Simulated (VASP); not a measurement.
# Si (Fmmm) in VASP: settings compared

One crystal, Si, is run at these levels: BLYP, revPBE, r2SCAN; tasks: single point.

All numbers are computed with VASP 6.6.1; they aren't measurements. Logs are shortened: lines on timing, memory, paths and dates and some standing lists are left out, and cuts for length are marked.

## (1) Starting point

The structure is orthorhombic, space group Fmmm (No. 69). Conventional cell: a = 4.845 Å, b = 5.320 Å, c = 9.286 Å, α = 90.00°, β = 90.00°, γ = 90.00°. Around Si (site symmetry m2m) lie 5 Si at 2.42 to 2.51 Å. Around Si (site symmetry mm2) lie 6 Si at 2.48 to 2.72 Å.

This isn't the form of Si at room conditions, which is diamond.

## (2) Single point, BLYP

File INCAR:

```
SYSTEM = Si
PREC = Accurate
ENCUT = 520
EDIFF = 1E-7
ISMEAR = 1
SIGMA = 0.1
LREAL = .FALSE.
LASPH = .TRUE.
NELM = 60
ALGO = Normal
ISIF = 2
LWAVE = .FALSE.
LCHARG = .FALSE.
GGA = B5
ALDAX = 1.0
AGGAX = 1.0
AGGAC = 1.0
ALDAC = 0.0
NBANDS = 16
```

File KPOINTS:

```
Automatic mesh
0
G
  7 7 7
  0 0 0
```

File POSCAR:

```
Si
1.0
    0.0000000000      2.6598984800      4.6432435400
    2.4222677700      0.0000000000      4.6432435400
    2.4222677700      2.6598984800      0.0000000000
Si
4
Direct
    0.7273942801      0.2726057199      0.7273942801
    0.2726057199      0.7273942801      0.2726057199
    0.7797693000      0.7797693000      0.2202307000
    0.2202307000      0.2202307000      0.7797693000
```

Potentials or basis: VASP PAW PBE potentials, release 64 (Si).

Run with:

```
$ cat potpaw_PBE.64/Si/POTCAR > POTCAR
$ mpirun -np 1 vasp_std > vasp.out
```

OUTCAR:

```text
SYSTEM = Si
   PREC = Accurate
   ENCUT = 520
   EDIFF = 1E-7
   ISMEAR = 1
   LREAL = .FALSE.
   LASPH = .TRUE.
   NELM = 60
   ISIF = 2
   GGA = B5

 ion  position               nearest neighbor table
   1  0.727  0.273  0.727-   2 2.42   2 2.43   2 2.43   3 2.51   4 2.51   3 2.87   4 2.87   2 2.90

   2  0.273  0.727  0.273-   1 2.42   1 2.43   1 2.43   3 2.51   4 2.51   4 2.87   3 2.87   1 2.90

   3  0.780  0.780  0.220-   4 2.48   4 2.48   1 2.51   2 2.51   4 2.72   4 2.72   2 2.87   1 2.87

   4  0.220  0.220  0.780-   3 2.48   3 2.48   1 2.51   2 2.51   3 2.72   3 2.72   2 2.87   1 2.87

  LATTYP: Found a face centered orthorhombic cell.
 ALAT       =     4.8445355400
 B/A-ratio  =     1.0981025768
 C/A-ratio  =     1.9168993608

  Lattice vectors:

 A1 = (   0.0000000000,   2.6598984800,   4.6432435400)
 A2 = (   2.4222677700,   0.0000000000,   4.6432435400)
 A3 = (   2.4222677700,   2.6598984800,   0.0000000000)

Analysis of symmetry for initial positions (statically):
=====================================================================
 Subroutine PRICEL returns:
 Original cell was already a primitive cell.

 Routine SETGRP: Setting up the symmetry group for a
 face centered orthorhombic supercell.

 Subroutine GETGRP returns: Found  8 space group operations
 (whereof  8 operations were pure point group operations)
 out of a pool of  8 trial point group operations.

The static configuration has the point symmetry D_2h.

Analysis of symmetry for dynamics (positions and initial velocities):
=====================================================================
 Subroutine PRICEL returns:
 Original cell was already a primitive cell.

 Routine SETGRP: Setting up the symmetry group for a
 face centered orthorhombic supercell.

 Subroutine GETGRP returns: Found  8 space group operations
 (whereof  8 operations were pure point group operations)
 out of a pool of  8 trial point group operations.

The dynamic configuration has the point symmetry D_2h.

 Subroutine INISYM returns: Found  8 space group operations
 (whereof  8 operations are pure point group operations),
 and found     1 'primitive' translations

----------------------------------------------------------------------------------------

                                     Primitive cell

  volume of cell :      59.8327

  direct lattice vectors                    reciprocal lattice vectors
     0.000000000  2.659898480  4.643243540    -0.206418137  0.187977099  0.107683346
     2.422267770  0.000000000  4.643243540     0.206418137 -0.187977099  0.107683346
     2.422267770  2.659898480  0.000000000     0.206418137  0.187977099 -0.107683346

  length of vectors
     5.351146652  5.237088096  3.597560434     0.299231582  0.299231582  0.299231582

  position of ions in fractional coordinates (direct lattice)
     0.727394280  0.272605720  0.727394280
     0.272605720  0.727394280  0.272605720
     0.779769300  0.779769300  0.220230700
     0.220230700  0.220230700  0.779769300

  ion indices of the primitive-cell ions
   primitive index   ion index
                 1           1
                 2           2
                 3           3
                 4           4

----------------------------------------------------------------------------------------

 KPOINTS: Automatic mesh

Automatic generation of k-mesh.
 Grid dimensions read from file:
 generate k-points for:    7    7    7

 Generating k-lattice:

  Cartesian coordinates                     Fractional coordinates (reciprocal lattice)
    -0.029488305  0.026853871  0.015383335     0.142857143 -0.000000000 -0.000000000
     0.029488305 -0.026853871  0.015383335     0.000000000  0.142857143  0.000000000
     0.029488305  0.026853871 -0.015383335     0.000000000  0.000000000  0.142857143

  Length of vectors
     0.042747369  0.042747369  0.042747369

  Shift w.r.t. Gamma in fractional coordinates (k-lattice)
     0.000000000  0.000000000  0.000000000

 Subroutine IBZKPT returns following result:
 ===========================================

 Found     64 irreducible k-points:

 Following reciprocal coordinates:
            Coordinates               Weight
  0.000000  0.000000  0.000000      1.000000
  0.142857 -0.000000  0.000000      8.000000
  0.285714 -0.000000  0.000000      8.000000
  0.428571  0.000000  0.000000      8.000000
  0.142857  0.142857  0.000000      2.000000
  0.285714  0.142857 -0.000000      8.000000
[... 16 lines left out ...]
  0.000000  0.142857  0.142857      2.000000
  0.285714  0.142857  0.142857      4.000000
 [... further k-points ...]
   k-points           NKPTS =     64   k-points in BZ     NKDIM =     64   number of bands    NBANDS=     16
   number of dos      NEDOS =    301   number of ions     NIONS =      4
   total plane-waves  NPLWV =  44800
   dimension x,y,z NGX =    40 NGY =   40 NGZ =   28
   dimension x,y,z NGXF=    80 NGYF=   80 NGZF=   56
   ions per type =               4
   NGX,Y,Z   is equivalent  to a cutoff of  12.43, 12.70, 12.94 a.u.
   NGXF,Y,Z  is equivalent  to a cutoff of  24.85, 25.40, 25.88 a.u.
 SYSTEM =  Si
   PREC   = accura    normal or accurate (medium, high low for compatibility)
   ISTART =      0    job   : 0-new  1-cont  2-samecut
   ICHARG =      2    charge: 1-file 2-atom 10-const
   ISPIN  =      1    spin polarized calculation?
   LNONCOLLINEAR =      F non collinear calculations
   LSORBIT =      F    spin-orbit coupling
   LASPH  =      T    aspherical Exc in radial PAW
   ENCUT  =  520.0 eV  38.22 Ry    6.18 a.u.   9.95  9.74  6.69*2*pi/ulx,y,z
   NELM   =     60;   NELMIN=  2; NELMDL= -5     # of ELM steps
   EDIFF  = 0.1E-06   stopping-criterion for ELM
   LREAL  =      F    real-space projection
   EDIFFG = 0.1E-05   stopping-criterion for IOM
   NSW    =      0    number of steps for IOM
   IBRION =     -1    ionic relax: 0-MD 1-quasi-New 2-CG
   NFREE  =      0    steps in history (QN), initial steepest desc. (CG)
   ISIF   =      2    stress and relaxation
   ISYM   =      2    0-nonsym 1-usesym 2-fastsym
   POTIM  = 0.5000    time-step for ionic-motion
   TEBEG  =    0.0;   TEEND  =   0.0 temperature during run
   PSTRESS=    0.0 pullay stress
   NELECT =      16.0000    total number of electrons
   NUPDOWN=      -1.0000    fix difference up-down
   EMIN   =  10.00;   EMAX   =-10.00  energy-range for DOS
   EFERMI =   0.00;   METHOD = LEGACY
   ISMEAR =     1;   SIGMA  =   0.10  broadening in eV -4-tet -1-fermi 0-gaus
   EFERMI_NEDOS =   21; number of points for ismear=-14 and -15
   IALGO  =     38    algorithm
   IMIX   =      4    mixing-type and parameters
     AMIX     =   0.40;   BMIX     =  1.00
     AMIX_MAG =   1.60;   BMIX_MAG =  1.00
  volume/ion in A,a.u.               =      14.96       100.94
  Fermi-wavevector in a.u.,A,eV,Ry     =   1.054715  1.993123 15.135454  1.112424
  Thomas-Fermi vector in A             =   2.189886
   LORBIT       =      0    0 simple, 1 ext, 2 COOP (PROOUT), +10 PAW based schemes
   GGA     = B5    functional components
   LHFCALC =     F    Hartree Fock is set to
   AEXX    =    0.0000 exact exchange contribution
   IVDW    =     0    specifies the selected vdW correction
   LEPSILON=     F    determine dielectric tensor
   LRPA    =     F    only Hartree local field effects (RPA)
 non-spin polarized calculation
 Methfessel and Paxton  Order N= 1 SIGMA  =   0.10
  energy-cutoff  :      520.00
  volume of cell :       59.83
 maximum number of plane-waves:      1626
   NGX = 19   NGY = 19   NGZ = 13

 number of electron      16.0000000 magnetization

 Free energy of the ion-electron system (eV)
  ---------------------------------------------------
  ext. energy  EPLUGINS =         0.00000000
  ---------------------------------------------------
  free energy    TOTEN  =       -16.35294238 eV

  energy without entropy =      -16.35356347  energy(sigma->0) =      -16.35314941

 E-fermi :   9.8218     XC(G=0): -10.2952

 val. band max:        9.7814920901   @ k =  -0.1429   0.4286   0.2857
 cond. band min:       9.8535614823   @ k =   0.1429  -0.0000   0.0000
 fundamental gap:      0.0720693922
 Fermi energy:         9.8217611423

 k-point     1 :       0.0000    0.0000    0.0000
  band No.  band energies     occupation
      1      -3.9898      2.00000
      2       2.0205      2.00000
      3       3.1224      2.00000
      4       7.1021      2.00000
      5       7.5440      2.00000
      6       7.5765      2.00000
[... 8 lines left out ...]
     15      18.1669      0.00000
     16      18.3966      0.00000

 k-point     2 :       0.1429   -0.0000    0.0000
  band No.  band energies     occupation
      1      -3.7290      2.00000
      2       1.7560      2.00000
      3       3.8219      2.00000
      4       5.0497      2.00000
      5       5.9668      2.00000
      6       7.4019      2.00000
[... 8 lines left out ...]
     15      17.7815      0.00000
     16      18.2761      0.00000

 k-point     3 :       0.2857   -0.0000    0.0000
  band No.  band energies     occupation
      1      -2.9494      2.00000
      2       1.6551      2.00000
      3       2.3541      2.00000
      4       4.2131      2.00000
      5       5.5005      2.00000
      6       7.6679      2.00000
[... 8 lines left out ...]
     15      16.7882      0.00000
     16      17.6867      0.00000

 k-point     4 :       0.4286    0.0000    0.0000
  band No.  band energies     occupation
      1      -1.6616      2.00000
      2       0.1258      2.00000
      3       1.9654      2.00000
      4       2.9796      2.00000
      5       7.4044      2.00000
      6       8.1415      2.00000
[... 8 lines left out ...]
     15      17.4633      0.00000
     16      17.5939      0.00000

 k-point     5 :       0.1429    0.1429    0.0000
  band No.  band energies     occupation
      1      -3.8550      2.00000
      2       0.7927      2.00000
      3       4.5483      2.00000
      4       6.8064      2.00000
      5       6.9178      2.00000
      6       7.4986      2.00000
[... 8 lines left out ...]
     15      17.0070      0.00000
     16      17.4940      0.00000

 k-point     6 :       0.2857    0.1429   -0.0000
  band No.  band energies     occupation
      1      -3.4602      2.00000
      2       0.2807      2.00000
      3       4.3288      2.00000
      4       5.8412      2.00000
      5       6.8196      2.00000
      6       7.2177      2.00000
[... 8 lines left out ...]
     15      16.7725      0.00000
     16      17.3577      0.00000
[... 267 lines left out ...]
 k-point    21 :      -0.2857    0.0000    0.1429
  band No.  band energies     occupation
      1      -2.4790      2.00000
      2       1.2324      2.00000
      3       2.1126      2.00000
      4       4.3961      2.00000
      5       5.4156      2.00000
      6       6.7906      2.00000
[... 8 lines left out ...]
     15      16.5246      0.00000
     16      17.2693      0.00000

 k-point    22 :      -0.1429    0.0000    0.1429
  band No.  band energies     occupation
      1      -3.3615      2.00000
      2       1.2709      2.00000
      3       4.4625      2.00000
      4       4.6031      2.00000
      5       5.3549      2.00000
      6       6.5138      2.00000
[... 8 lines left out ...]
     15      15.8303      0.00000
     16      16.2964      0.00000

 k-point    23 :       0.0000    0.1429    0.1429
  band No.  band energies     occupation
      1      -3.4959      2.00000
      2       2.5027      2.00000
      3       3.5102      2.00000
      4       4.9352      2.00000
      5       5.4058      2.00000
      6       5.7410      2.00000
[... 8 lines left out ...]
     15      16.8779      0.00000
     16      17.7711      0.00000

 k-point    24 :       0.2857    0.1429    0.1429
  band No.  band energies     occupation
      1      -3.4419      2.00000
      2       1.1855      2.00000
      3       4.3229      2.00000
      4       5.1808      2.00000
      5       6.0506      2.00000
      6       6.3971      2.00000
[... 8 lines left out ...]
     15      17.7001      0.00000
     16      18.0251      0.00000

 [... further k-points ...]
[... 5 lines left out ...]
  --------------------------------------------------------------------------------------
  -------------------------------------------------------------------------------------
  Total        4.1923178      3.9261312      3.8828282     -0.0000000      0.0000000      0.0000000
  in kB      112.2602779    105.1324355    103.9728825     -0.0000000      0.0000000      0.0000000
  external PRESSURE =     107.1218653 kB  Pullay stress =       0.0000000 kB

 VOLUME and BASIS-vectors are now :
 -----------------------------------------------------------------------------
  energy-cutoff  :      520.00
  volume of cell :       59.83
      direct lattice vectors                 reciprocal lattice vectors
     0.000000000  2.659898480  4.643243540    -0.206418137  0.187977099  0.107683346
     2.422267770  0.000000000  4.643243540     0.206418137 -0.187977099  0.107683346
     2.422267770  2.659898480  0.000000000     0.206418137  0.187977099 -0.107683346

 POSITION                                       TOTAL-FORCE (eV/Angst)
 -----------------------------------------------------------------------------------
      2.42227      3.86959      4.64324         0.000000      0.033312      0.000000
      2.42227      1.45021      4.64324         0.000000     -0.033312      0.000000
      2.42227      2.65990      7.24132         0.000000      0.000000      0.037929
      2.42227      2.65990      2.04517         0.000000      0.000000     -0.037929
 -----------------------------------------------------------------------------------
    total drift:                               -0.000000      0.000000     -0.000000

  FREE ENERGIE OF THE ION-ELECTRON SYSTEM (eV)
  ---------------------------------------------------
  free  energy   TOTEN  =       -16.3529423768 eV

  energy  without entropy=      -16.3535634667  energy(sigma->0) =      -16.35314941
```

Wall time 78 s (1 thread of AMD EPYC 7R43 (Zen 3), shared host); peak memory 0.18 GiB.

Results:

```yaml
Free_energy: -16.3529 eV
Pressure: 10.7 GPa
Largest_force: 0.038 eV/Å
Band_gap_on_the_k_mesh: none (metal or under the smearing width)
```

Forces in eV/Å, atoms in the order of the input:
```
Si   0.000  0.033  0.000
Si   0.000 -0.033  0.000
Si   0.000  0.000  0.038
Si   0.000  0.000 -0.038
```

Levels at points of the mesh, in eV from the Fermi level:
```tsv
k point	band 6	band 7	band 8	band 9	band 10	band 11
(0.00, 0.00, 0.00)	-2.25	-1.98	-1.92	-1.45	1.63	2.23
```

Caveat: the PAW data sets were made with another functional, which shifts forces and pressure a little.

[end of part 1 of 2]
